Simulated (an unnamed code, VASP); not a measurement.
# Cross-check of CaF2 (Fluorite) between VASP and the unnamed code, part 2 of 2

One calculation is typed for both programs; each brings its own data sets and cutoff. How far apart do they land? The cell is taken from a series of VASP runs on this material, whose earlier steps may have relaxed, scaled or displaced it; both programs get it as it stands. Other levels of theory on this material are compared in a session of their own.

VASP 6.6.1 and the unnamed code.

So far. Step 2 (VASP: band structure, r2SCAN): The run ends at a pressure of -1.98 GPa.

### 5. VASP: band structure, LDA

Level of this step: LDA; plane waves and PAW (Ca_sv, F) (VASP).

The same path points are solved in both programs, so levels can be compared one by one. The cell compared in this pair holds 38.02 Å³, against 40.74 Å³ for the pair before.

File INCAR:

```
SYSTEM = CaF2
PREC = Accurate
ENCUT = 460
EDIFF = 1E-06
NELM = 100
ISMEAR = 0
SIGMA = 0.03
LREAL = .FALSE.
ALGO = Normal
GGA = CA
NBANDS = 25
LORBIT = 11
LWAVE = .FALSE.
LCHARG = .FALSE.
KPAR = 4
```

File POSCAR:

```
CaF2
1.0
    0.0000000000      2.6688892325      2.6688892325
    2.6688892325      0.0000000000      2.6688892325
    2.6688892325      2.6688892325      0.0000000000
Ca F
1 2
Direct
    0.0000000000      0.0000000000      0.0000000000
    0.7500000000      0.7500000000      0.7500000000
    0.2500000000      0.2500000000      0.2500000000
```

File KPOINTS:

```
Automatic mesh
0
Gamma
8 8 8
0 0 0
```

File KPOINTS_OPT:

```
Line mode
10
Line-mode
Reciprocal
  0.00000000   0.00000000   0.00000000 GAMMA
  0.50000000   0.00000000   0.50000000 X

  0.50000000   0.00000000   0.50000000 X
  0.50000000   0.25000000   0.75000000 W

  0.50000000   0.25000000   0.75000000 W
  0.37500000   0.37500000   0.75000000 K

  0.37500000   0.37500000   0.75000000 K
  0.00000000   0.00000000   0.00000000 GAMMA

  0.00000000   0.00000000   0.00000000 GAMMA
  0.50000000   0.50000000   0.50000000 L

  0.50000000   0.50000000   0.50000000 L
  0.62500000   0.25000000   0.62500000 U

  0.62500000   0.25000000   0.62500000 U
  0.50000000   0.25000000   0.75000000 W

  0.50000000   0.25000000   0.75000000 W
  0.50000000   0.50000000   0.50000000 L

  0.50000000   0.50000000   0.50000000 L
  0.37500000   0.37500000   0.75000000 K

  0.62500000   0.25000000   0.62500000 U
  0.50000000   0.00000000   0.50000000 X
```

Potentials, in the order of the species: Ca_sv and F (LDA family, release 64).

Command:

```
$ mpirun -np 4 vasp_std
```

Numbers of over 12 decimals in the logs are rounded to 6 here.

What it wrote:

```text
[banner, memory and clock lines left out]
running    4 mpi-ranks, on    1 nodes
[...]
LDA part: xc-table for (Slater(with rela. corr.)+CA(PZ))
 , standard interpolation
 POSCAR, INCAR and KPOINTS ok, starting setup
[...]
entering main loop
       N       E                     dE             d eps       ncg     rms          rms(c)
DAV:   1     0.180907633987E+03    0.18091E+03   -0.11980E+04  1450   0.896E+02
DAV:   2    -0.119346771225E+02   -0.19284E+03   -0.18566E+03  1702   0.275E+02
DAV:   3    -0.201133100243E+02   -0.81786E+01   -0.81314E+01  1726   0.573E+01
DAV:   4    -0.202845303693E+02   -0.17122E+00   -0.17111E+00  1781   0.741E+00
[...]
DAV:  11    -0.190157986249E+02    0.34214E-05   -0.40501E-05  1746   0.452E-02    0.900E-03
DAV:  12    -0.190157973931E+02    0.12318E-05   -0.48484E-06  1800   0.223E-02    0.238E-03
DAV:  13    -0.190157974091E+02   -0.16058E-07   -0.49051E-07  1006   0.628E-03
   1 F= -.19015797E+02 E0= -.19015797E+02  d E =-.749651E-18
 Start KPOINTS_OPT (optional k-point list driver)
k-point batch [1-29\100]
       N       E                     dE             ncg
DAV:   1    -0.245256792165E+04   -0.23360E+05     1450
DAV:   2    -0.801027441594E+04   -0.55577E+04     1734
DAV:   3    -0.823966704482E+04   -0.22939E+03     1739
DAV:   4    -0.824378246633E+04   -0.41154E+01     1566
DAV:   5    -0.824385773549E+04   -0.75269E-01     1647
DAV:   6    -0.824385936394E+04   -0.16284E-02     1625
DAV:   7    -0.824385940029E+04   -0.36352E-04     1644
DAV:   8    -0.824385940105E+04   -0.75520E-06     1092
[...]
k-point batch [88-100\100]
       N       E                     dE             ncg
DAV:   1     0.111920119693E+05   -0.12608E+05      650
DAV:   2     0.875014231646E+04   -0.24419E+04      770
DAV:   3     0.864927350187E+04   -0.10087E+03      759
DAV:   4     0.864761370784E+04   -0.16598E+01      687
DAV:   5     0.864758158539E+04   -0.32122E-01      727
DAV:   6     0.864758082135E+04   -0.76404E-03      694
DAV:   7     0.864758080211E+04   -0.19236E-04      746
DAV:   8     0.864758080167E+04   -0.43474E-06      442
```

OUTCAR, selected parts (step 5):

```text
  Total       -0.3730269     -0.3730269     -0.3730269     -0.0000000     -0.0000000      0.0000000
  in kB      -15.7191506    -15.7191506    -15.7191506     -0.0000000     -0.0000000      0.0000000
  external PRESSURE =     -15.7191506 kB  Pullay stress =       0.0000000 kB

 POSITION                                       TOTAL-FORCE (eV/Angst)
 -----------------------------------------------------------------------------------
      0.00000      0.00000      0.00000        -0.000000     -0.000000     -0.000000
      4.00333      4.00333      4.00333        -0.000000     -0.000000     -0.000000
      1.33444      1.33444      1.33444         0.000000      0.000000      0.000000
 -----------------------------------------------------------------------------------
    total drift:                                0.000000      0.000000      0.000000

  FREE ENERGIE OF THE ION-ELECTRON SYSTEM (eV)
  ---------------------------------------------------
  free  energy   TOTEN  =       -19.0157974091 eV

  energy  without entropy=      -19.0157974091  energy(sigma->0) =      -19.01579741

[... 1 part as in an earlier step ...]

[... 2 further parts left out ...]
[key lines of the parts left out:]
E-fermi :  -0.8015
```

The run ends at a pressure of -1.57 GPa.

### 6. The unnamed code: band structure, LDA

The same cell, functional (in two slightly different forms), mesh and smearing now go to the unnamed code, which takes its cutoff from its data sets.

The cell is taken from a series of VASP runs on this material, whose earlier steps may have relaxed, scaled or displaced it; both programs get it as it stands.

File input.yaml:

```yaml
crystal:
  lattice:
    - [0.0, 2.6688892325, 2.6688892325]
    - [2.6688892325, 0.0, 2.6688892325]
    - [2.6688892325, 2.6688892325, 0.0]
  atoms:
    - { symbol: Ca, position: [0.0, 0.0, 0.0] }
    - { symbol: F, position: [0.75, 0.75, 0.75] }
    - { symbol: F, position: [0.25, 0.25, 0.25] }
hamiltonian:
  xc: lda
  pseudopotentials: { kind: paw }
kpoints:
  mp_grid: { grid: [8, 8, 8] }
  band_path:
    path:
      - [0.0, 0.0, 0.0]
      - [0.16667, 0.0, 0.16667]
      - [0.33333, 0.0, 0.33333]
      - [0.5, 0.0, 0.5]
      - [0.5, 0.08333, 0.58333]
      - [0.5, 0.19444, 0.69444]
      - [0.5, 0.25, 0.75]
      - [0.45833, 0.29167, 0.75]
      - [0.40278, 0.34722, 0.75]
      - [0.375, 0.375, 0.75]
      - [0.20833, 0.20833, 0.41667]
      - [0.08333, 0.08333, 0.16667]
      - [0.0, 0.0, 0.0]
      - [0.22222, 0.22222, 0.22222]
      - [0.38889, 0.38889, 0.38889]
      - [0.51389, 0.47222, 0.51389]
      - [0.55556, 0.38889, 0.55556]
      - [0.61111, 0.27778, 0.61111]
      - [0.61111, 0.25, 0.63889]
      - [0.56944, 0.25, 0.68056]
      - [0.51389, 0.25, 0.73611]
      - [0.5, 0.27778, 0.72222]
      - [0.5, 0.38889, 0.61111]
      - [0.5, 0.47222, 0.52778]
      - [0.48611, 0.48611, 0.52778]
      - [0.43056, 0.43056, 0.63889]
      - [0.38889, 0.38889, 0.72222]
      - [0.59722, 0.19444, 0.59722]
      - [0.55556, 0.11111, 0.55556]
      - [0.5, 0.0, 0.5]
    npoints: 1
scf:
  occupations: { method: gaussian, width: 0.03 }
  n_extra_bands: 7
output:
  forces: true
  stress: true
  eigenvalues: true
```

Command:

```
$ dft run input.yaml --threads 2 --pin off --max-ram 4608MiB --backend cpu --events-out ev --progress --plain --runs-dir out
```

What it wrote:

```text
[...]
Crystal: 3 atoms, lattice volume = 38.021 Å³
Basis set: ecut = 420 eV, 725 PW (Γ)
Bands: 19, of which v1, the nominal top of the filled ones, is band 12 counted from 1 (11 counted from 0)
Symmetry: 48 space group operations
[...]
k-points: 29 of 512
[...]
k-point 0: bands = [... 8 lower, 1.1944, 3.3146, 3.3146, 3.3146, 10.9247, 12.8843, 12.8843, 15.3335, ... 3 higher]
  k-point 1: bands = [... 8 lower, 1.3489, 3.1103, 3.2331, 3.2331, 11.3418, 12.9252, 12.9252, 15.1630, ... 3 higher]
  k-point 2: bands = [... 8 lower, 1.7146, 2.6867, 3.0310, 3.0310, 12.2635, 13.0204, 13.0204, 14.8835, ... 3 higher]
  k-point 28: bands = [... 8 lower, 2.4487, 2.4487, 3.2638, 3.4818, 12.0053, 13.5722, 13.8641, 13.8641, ... 3 higher]
[key lines of the parts left out:]
SCF converged after 6 iterations
Free energy (F): -3366.655326 eV
Fermi energy:    7.254658 eV
P = ⅓ Tr σ = -0.6659 GPa (-6.659 kbar)
```

The job ended after 1.2 s (2 threads of Arm Neoverse V1, shared host; peak memory 0.27 GiB; 2.1 s of CPU time).

### 7. Differences

What differs besides the data sets and the points named for the pairs above, as far as they apply: the two LDA forms differ slightly; the cutoff is 420 eV in the unnamed code and 460 eV in VASP; VASP's log shows a relativistic correction to its local exchange, the unnamed code's none. Total energies have different zeros and are not compared.

Both answers:

```csv
quantity,unnamed code,VASP,difference
pressure (GPa),-0.67,-1.57,+0.91
pressure without the unnamed code's Pulay correction (GPa),-1.55,-1.57,+0.03
gap over the path points (eV),7.340,7.318,+0.022
```

Levels at points of the path, from each program's valence-band top (eV; 4 filled, then empty):

```csv
k (reciprocal lattice),unnamed code,VASP
0.000 0.000 0.000,-2.39 -0.27 -0.27 -0.27 7.34 9.30 9.30,-2.40 -0.27 -0.27 -0.27 7.32 9.29 9.29
0.167 0.000 0.167,-1.86 -1.10 -0.25 -0.25 8.26 9.24 9.54,-1.87 -1.10 -0.26 -0.26 8.24 9.22 9.53
0.333 0.000 0.333,-1.98 -0.69 -0.32 -0.32 8.40 10.08 10.44,-1.98 -0.69 -0.32 -0.32 8.39 10.07 10.43
0.500 0.000 0.500,-1.77 -0.41 -0.41 0.00 8.06 9.84 10.39,-1.77 -0.42 -0.42 0.00 8.05 9.83 10.38
0.500 0.083 0.583,-1.69 -0.52 -0.40 -0.02 8.14 9.89 10.30,-1.69 -0.52 -0.40 -0.02 8.12 9.87 10.30
0.500 0.194 0.694,-1.36 -0.90 -0.34 -0.09 8.37 10.04 10.10,-1.36 -0.91 -0.34 -0.09 8.36 10.04 10.09
0.500 0.250 0.750,-1.14 -1.14 -0.32 -0.10 8.42 9.99 10.28,-1.14 -1.14 -0.33 -0.10 8.41 9.98 10.27
0.458 0.292 0.750,-1.32 -0.97 -0.34 -0.11 8.40 10.01 10.15,-1.32 -0.97 -0.35 -0.11 8.39 10.00 10.14
0.403 0.347 0.750,-1.56 -0.78 -0.44 -0.11 8.35 10.05 10.06,-1.56 -0.78 -0.45 -0.11 8.34 10.04 10.05
0.375 0.375 0.750,-1.63 -0.73 -0.47 -0.11 8.34 10.04 10.06,-1.63 -0.74 -0.48 -0.11 8.33 10.03 10.06
```

Among the levels compared at these points, filled levels agree within 13 meV and empty ones within 22 meV. The unnamed code's pressure holds a Pulay correction of 0.88 GPa; VASP's holds none.

### 8. What came out

| Item | Value |
| --- | --- |
| difference in gap over the path points (band structure, r2SCAN) | 0.0069 eV |
| difference in pressure (band structure, r2SCAN) | 0.88 GPa |
| difference in gap over the path points (band structure, LDA) | 0.022 eV |
| difference in pressure (band structure, LDA) | 0.91 GPa |

What this shows: The difference in pressure is 0.91 GPa (band structure, LDA), within the 1 GPa picked in this series as the mark of a large difference. 8 further runs of this series are not shown here. Such differences can come from data sets, numerical settings and the points named under the comparisons, not from the functional's error against experiment.

[Lines on the potential files, build, host, timing and source positions are cut from VASP's logs without a mark.]

[Logs are printed without paths, hosts, clocks, repeated set-up lines and the standing remarks that a program may print on its own settings, such as how far it seeks lower states.]

[Hosts, paths, dates, database ids (printed as entryN), source tags and the programs' standing remarks are cut or masked in the printed files.]
